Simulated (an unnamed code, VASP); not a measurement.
## NiO in two plane-wave programs

Wanted: the spread between two codes on one cell, functional and k mesh.

Program: the unnamed code. Level of theory: plane waves, with VASP 6.6.1 beside it; single point at LDA, DFT+U. Results are calculated unless marked as measured.

## (1) The starting structure

It takes space group Fm-3m (No. 225, cubic). The conventional cell has a = 4.172 Å, b = 4.172 Å, c = 4.172 Å, α = 90.00°, β = 90.00°, γ = 90.00°. Nearest to Ni lie 6 O at 2.09 Å. Nearest to O lie 6 Ni at 2.09 Å. Farther neighbours and most contacts between anions are not listed.

## (2) VASP: single point, LDA, DFT+U

A single point gives forces, pressure and levels at one fixed geometry, so differences don't come from the geometry; what else differs is listed under the comparison.

Lines of VASP's logs that name or quote its potential files are left out.

Contents of INCAR:

```
SYSTEM = NiO
PREC = Accurate
ENCUT = 520
EDIFF = 1E-06
NELM = 100
ISMEAR = -1
SIGMA = 0.05
LREAL = .FALSE.
ALGO = Normal
GGA = CA
NBANDS = 16
ISPIN = 2
MAGMOM = 1 0
LDAU = .TRUE.
LDAUTYPE = 2
LDAUL = 2 -1
LDAUU = 4 0
LDAUJ = 0 0
LDAUPRINT = 1
LASPH = .TRUE.
LMAXMIX = 4
LORBIT = 11
LWAVE = .FALSE.
LCHARG = .FALSE.
KPAR = 4
ISIF = 2
```

Contents of POSCAR:

```
NiO
1.0
    0.0000000000      2.0859016414      2.0859016414
    2.0859016414      0.0000000000      2.0859016414
    2.0859016414      2.0859016414      0.0000000000
Ni O
1 1
Direct
    0.0000000000      0.0000000000      0.0000000000
    0.5000000000      0.5000000000      0.5000000000
```

Contents of KPOINTS:

```
Automatic mesh
0
Gamma
9 9 9
0 0 0
```

Potentials, in the order of the species: Ni and O (PBE family, release 64).

Started as:

```
mpirun -np 4 vasp_std
```

Numbers of over 12 decimals in the logs are rounded to 6 here.

What it wrote:

```text
[banner, memory and clock lines left out]
running    4 mpi-ranks, on    1 nodes
 distrk:  each k-point on    1 cores,    4 groups
 distr:  one band on    1 cores,    1 groups

 POSCAR found type information on POSCAR NiO
 POSCAR found :  2 types and       2 ions
|                                                                             |
|               ----> ADVICE to this user running VASP <----                  |
|                                                                             |
|     You enforced a specific xc type in the INCAR file but a different       |
|     [... a line on the potential file left out ...]
|     I HOPE YOU KNOW WHAT YOU ARE DOING!                                     |
|                                                                             |

 LDA part: xc-table for (Slater(with rela. corr.)+CA(PZ))
 , standard interpolation
 POSCAR, INCAR and KPOINTS ok, starting setup
 FFT: planning ... GRIDC
 FFT: planning ... GRID_SOFT
 FFT: planning ... GRID
 WAVECAR not read
 entering main loop
       N       E                     dE             d eps       ncg     rms          rms(c)
DAV:   1     0.785152291961E+02    0.78515E+02   -0.75368E+03  2336   0.127E+03
DAV:   2    -0.820701946110E+01   -0.86722E+02   -0.75942E+02  2432   0.251E+02
DAV:   3    -0.125164205920E+02   -0.43094E+01   -0.42088E+01  2696   0.597E+01
DAV:   4    -0.125512758283E+02   -0.34855E-01   -0.34845E-01  2760   0.523E+00
DAV:   5    -0.125519147859E+02   -0.63896E-03   -0.63895E-03  2696   0.702E-01    0.156E+01
DAV:   6    -0.121871041572E+02    0.36481E+00   -0.11681E+01  2680   0.716E+01    0.167E+01
DAV:   7    -0.119043017961E+02    0.28280E+00   -0.18813E+00  2536   0.374E+01    0.814E+00
DAV:   8    -0.120257764261E+02   -0.12147E+00   -0.21625E-01  2864   0.736E+00    0.493E+00
DAV:   9    -0.120509445362E+02   -0.25168E-01   -0.58392E-02  2728   0.900E+00    0.936E-01
DAV:  10    -0.120574250680E+02   -0.64805E-02   -0.24207E-02  2744   0.345E+00    0.358E-01
DAV:  11    -0.120569645198E+02    0.46055E-03   -0.49684E-03  2784   0.137E+00    0.960E-02
DAV:  12    -0.120570888075E+02   -0.12429E-03   -0.58540E-04  2568   0.247E-01    0.577E-02
DAV:  13    -0.120571241329E+02   -0.35325E-04   -0.67850E-05  2968   0.218E-01    0.236E-02
DAV:  14    -0.120571345526E+02   -0.10420E-04   -0.16020E-05  2880   0.697E-02    0.587E-03
DAV:  15    -0.120571344078E+02    0.14484E-06   -0.20338E-06  1864   0.156E-02
   1 F= -.12057134E+02 E0= -.12057129E+02  d E =-.112262E-04  mag=     1.9999
```

Hardware: 4 MPI ranks of AMD EPYC 7R43 (Zen 3), shared host.

Parts of OUTCAR (step 2):

```text
ion  position               nearest neighbor table
   1  0.000  0.000  0.000-   2 2.09   2 2.09   2 2.09   2 2.09   2 2.09   2 2.09
   2  0.500  0.500  0.500-   1 2.09   1 2.09   1 2.09   1 2.09   1 2.09   1 2.09

  LATTYP: Found a face centered cubic cell.
 ALAT       =     4.1718032828

 Subroutine GETGRP returns: Found 48 space group operations
 (whereof 48 operations were pure point group operations)

The static configuration has the point symmetry O_h .

 Found     35 irreducible k-points:

   k-points           NKPTS =     35   k-points in BZ     NKDIM =     35   number of bands    NBANDS=     16

   dimension x,y,z NGX =    24 NGY =   24 NGZ =   24
   dimension x,y,z NGXF=    48 NGYF=   48 NGZF=   48

   ENCUT  =  520.0 eV  38.22 Ry    6.18 a.u.   5.48  5.48  5.48*2*pi/ulx,y,z

   NELECT =      16.0000    total number of electrons

 k-points in reciprocal lattice and weights: Automatic mesh
   0.00000000  0.00000000  0.00000000       0.001
   0.11111111  0.00000000  0.00000000       0.011
   0.22222222  0.00000000  0.00000000       0.011
   0.33333333  0.00000000  0.00000000       0.011
   0.44444444  0.00000000  0.00000000       0.011
   0.11111111  0.11111111  0.00000000       0.008
   0.22222222  0.11111111  0.00000000       0.033
   0.33333333  0.11111111  0.00000000       0.033
   0.44444444  0.11111111  0.00000000       0.033
[...]
-0.33333333  0.44444444  0.11111111       0.033
  -0.33333333  0.44444444  0.22222222       0.033

atom =   1  type =  1  l = 2

 onsite density matrix

spin component  1

  0.9770 -0.0000 -0.0000  0.0000 -0.0000
 -0.0000  0.9770  0.0000  0.0000  0.0000
 -0.0000  0.0000  1.0278 -0.0000 -0.0000
  0.0000  0.0000 -0.0000  0.9770 -0.0000
 -0.0000  0.0000 -0.0000 -0.0000  1.0278

spin component  2

  0.9736 -0.0000  0.0000  0.0000  0.0000
 -0.0000  0.9736 -0.0000  0.0000 -0.0000
  0.0000 -0.0000  0.1936 -0.0000 -0.0000
  0.0000  0.0000 -0.0000  0.9736  0.0000
  0.0000 -0.0000 -0.0000  0.0000  0.1936

 occupancies and eigenvectors

  o =  0.1936  v =  0.0000  0.0000  0.0000  0.0000  0.0000  0.0000  0.0000  0.0004 -0.0000 -1.0000      0.0000  0.0000  0.0000  0.0000  0.0000  0.0000  0.0000  0.0000  0.0000  0.0000
  o =  0.1936  v =  0.0000  0.0000  0.0000  0.0000  0.0000  0.0000 -0.0000  1.0000  0.0000  0.0004      0.0000  0.0000  0.0000  0.0000  0.0000  0.0000  0.0000  0.0000  0.0000  0.0000
  o =  0.9736  v =  0.0000  0.0000  0.0000  0.0000  0.0000  0.0000  0.1293  0.0000 -0.9916 -0.0000      0.0000  0.0000  0.0000  0.0000  0.0000  0.0000  0.0000  0.0000  0.0000  0.0000
  o =  0.9736  v =  0.0000  0.0000  0.0000  0.0000  0.0000  0.0000  0.9916 -0.0000  0.1293  0.0000      0.0000  0.0000  0.0000  0.0000  0.0000  0.0000  0.0000  0.0000  0.0000  0.0000
  o =  0.9736  v =  0.0000  0.0000  0.0000  0.0000  0.0000  1.0000  0.0000  0.0000  0.0000  0.0000      0.0000  0.0000  0.0000  0.0000  0.0000  0.0000  0.0000  0.0000  0.0000  0.0000
  o =  0.9770  v =  0.0000  0.9999 -0.0000  0.0124  0.0000  0.0000  0.0000  0.0000  0.0000  0.0000      0.0000  0.0000  0.0000  0.0000  0.0000  0.0000  0.0000  0.0000  0.0000  0.0000
  o =  0.9770  v =  0.0000 -0.0124  0.0000  0.9999  0.0000  0.0000  0.0000  0.0000  0.0000  0.0000      0.0000  0.0000  0.0000  0.0000  0.0000  0.0000  0.0000  0.0000  0.0000  0.0000
  o =  0.9770  v =  1.0000  0.0000  0.0000  0.0000  0.0000  0.0000  0.0000  0.0000  0.0000  0.0000      0.0000  0.0000  0.0000  0.0000  0.0000  0.0000  0.0000  0.0000  0.0000  0.0000
  o =  1.0278  v =  0.0000  0.0000  0.9995 -0.0000  0.0300  0.0000  0.0000  0.0000  0.0000  0.0000      0.0000  0.0000  0.0000  0.0000  0.0000  0.0000  0.0000  0.0000  0.0000  0.0000
  o =  1.0278  v =  0.0000 -0.0000 -0.0300 -0.0000  0.9995  0.0000  0.0000  0.0000  0.0000  0.0000      0.0000  0.0000  0.0000  0.0000  0.0000  0.0000  0.0000  0.0000  0.0000  0.0000

 average (electrostatic) potential at core
       1 -83.8401       2 -67.6737

 E-fermi :   7.2394

 spin component 1
 k-point     1 :       0.0000    0.0000    0.0000
  band No.  band energies     occupation
    ...
      5       2.7102      1.00000
      6       2.7102      1.00000
      7       4.7565      1.00000
      8       4.7565      1.00000
      9       4.7565      1.00000
     10       9.1509      0.00000
     11      25.0240      0.00000
     12      25.0240      0.00000
     13      25.0240      0.00000
     14      25.2439      0.00000
    ...

 k-point     2 :       0.1111    0.0000    0.0000
  band No.  band energies     occupation
    ...
      5       2.7463      1.00000
      6       2.7463      1.00000
      7       4.2701      1.00000
      8       5.1258      1.00000
      9       5.1258      1.00000
     10       9.9857      0.00000
     11      22.2255      0.00000
     12      24.8188      0.00000
     13      24.8188      0.00000
     14      27.2111      0.00000
    ...

 k-point     3 :       0.2222    0.0000    0.0000
  band No.  band energies     occupation
    ...
      5       2.9205      1.00000
      6       2.9205      1.00000
      7       3.9716      1.00000
      8       5.8339      1.00000
      9       5.8339      1.00000
     10      11.4957      0.00000
     11      19.7174      0.00000
     12      23.6543      0.00000
     13      23.6543      0.00000
     14      27.4844      0.00000
    ...

 k-point     4 :       0.3333    0.0000    0.0000
  band No.  band energies     occupation
    ...
      5       3.1480      1.00000
      6       3.1480      1.00000
      7       4.0928      1.00000
      8       6.4673      1.00000
      9       6.4673      1.00000
     10      12.6514      0.00000
     11      18.0560      0.00000
     12      22.2397      0.00000
     13      22.2397      0.00000
     14      27.5445      0.00000
    ...

 k-point     5 :       0.4444    0.0000    0.0000
  band No.  band energies     occupation
    ...
      5       3.3037      1.00000
      6       3.3037      1.00000
      7       4.2624      1.00000
      8       6.8325      0.99971
      9       6.8325      0.99971
     10      13.0258      0.00000
     11      17.4679      0.00000
     12      21.4013      0.00000
     13      21.4013      0.00000
     14      27.7471      0.00000
    ...

 k-point     6 :       0.1111    0.1111    0.0000
  band No.  band energies     occupation
    ...
      5       2.6181      1.00000
      6       2.6203      1.00000
      7       4.7327      1.00000
      8       4.8402      1.00000
      9       4.8402      1.00000
     10      10.2933      0.00000
     11      22.3095      0.00000
     12      24.3554      0.00000
     13      24.3554      0.00000
     14      25.4822      0.00000
    ...

  Total       -1.4686730     -1.4686730     -1.4686730      0.0000000      0.0000000      0.0000000
  in kB     -129.6355850   -129.6355850   -129.6355850      0.0000000      0.0000000      0.0000000
  external PRESSURE =    -129.6355850 kB  Pullay stress =       0.0000000 kB

  energy-cutoff  :      520.00
  volume of cell :       18.15
      direct lattice vectors                 reciprocal lattice vectors
     0.000000000  2.085901641  2.085901641    -0.239704495  0.239704495  0.239704495
     2.085901641  0.000000000  2.085901641     0.239704495 -0.239704495  0.239704495
     2.085901641  2.085901641  0.000000000     0.239704495  0.239704495 -0.239704495

 POSITION                                       TOTAL-FORCE (eV/Angst)
 -----------------------------------------------------------------------------------
      0.00000      0.00000      0.00000        -0.000000     -0.000000      0.000000
      2.08590      2.08590      2.08590         0.000000      0.000000      0.000000
 -----------------------------------------------------------------------------------
    total drift:                                0.000000     -0.000000     -0.000000

  FREE ENERGIE OF THE ION-ELECTRON SYSTEM (eV)
  ---------------------------------------------------
  free  energy   TOTEN  =       -12.0571344078 eV

  energy  without entropy=      -12.0571231816  energy(sigma->0) =      -12.05712879

 total charge
# of ion       s       p       d       tot
------------------------------------------
    1        0.348   0.429   8.266   9.044
    2        1.534   3.434   0.000   4.968
--------------------------------------------------
tot          1.883   3.863   8.266  14.012

 magnetization (x)
# of ion       s       p       d       tot
------------------------------------------
    1        0.010   0.015   1.678   1.703
    2        0.025   0.240   0.000   0.265
--------------------------------------------------
tot          0.035   0.255   1.678   1.968

[... 6 further parts left out ...]
```

The cell holds one magnetic atom, so no antiferromagnetic order fits into it. Experiment finds antiferromagnetic order in this phase (below 523 K, arxiv:1210.6675), so this ferromagnetic run describes another state. The PAW data sets were made with PBE, though LDA sets exist; this is a small mismatch. At this level the cell is under a tension of 13.0 GPa, so at these settings it is away from equilibrium.

[end of part 1 of 2]

[Lines on the potential files, build, host, timing and source positions are cut from VASP's logs without a mark.]

[Logs are printed without paths, hosts, clocks, repeated set-up lines and the standing remarks that a program may print on its own settings, such as how far it seeks lower states.]

[Hosts, paths, dates, database ids (printed as entryN), source tags and the programs' standing remarks are cut or masked in the printed files.]
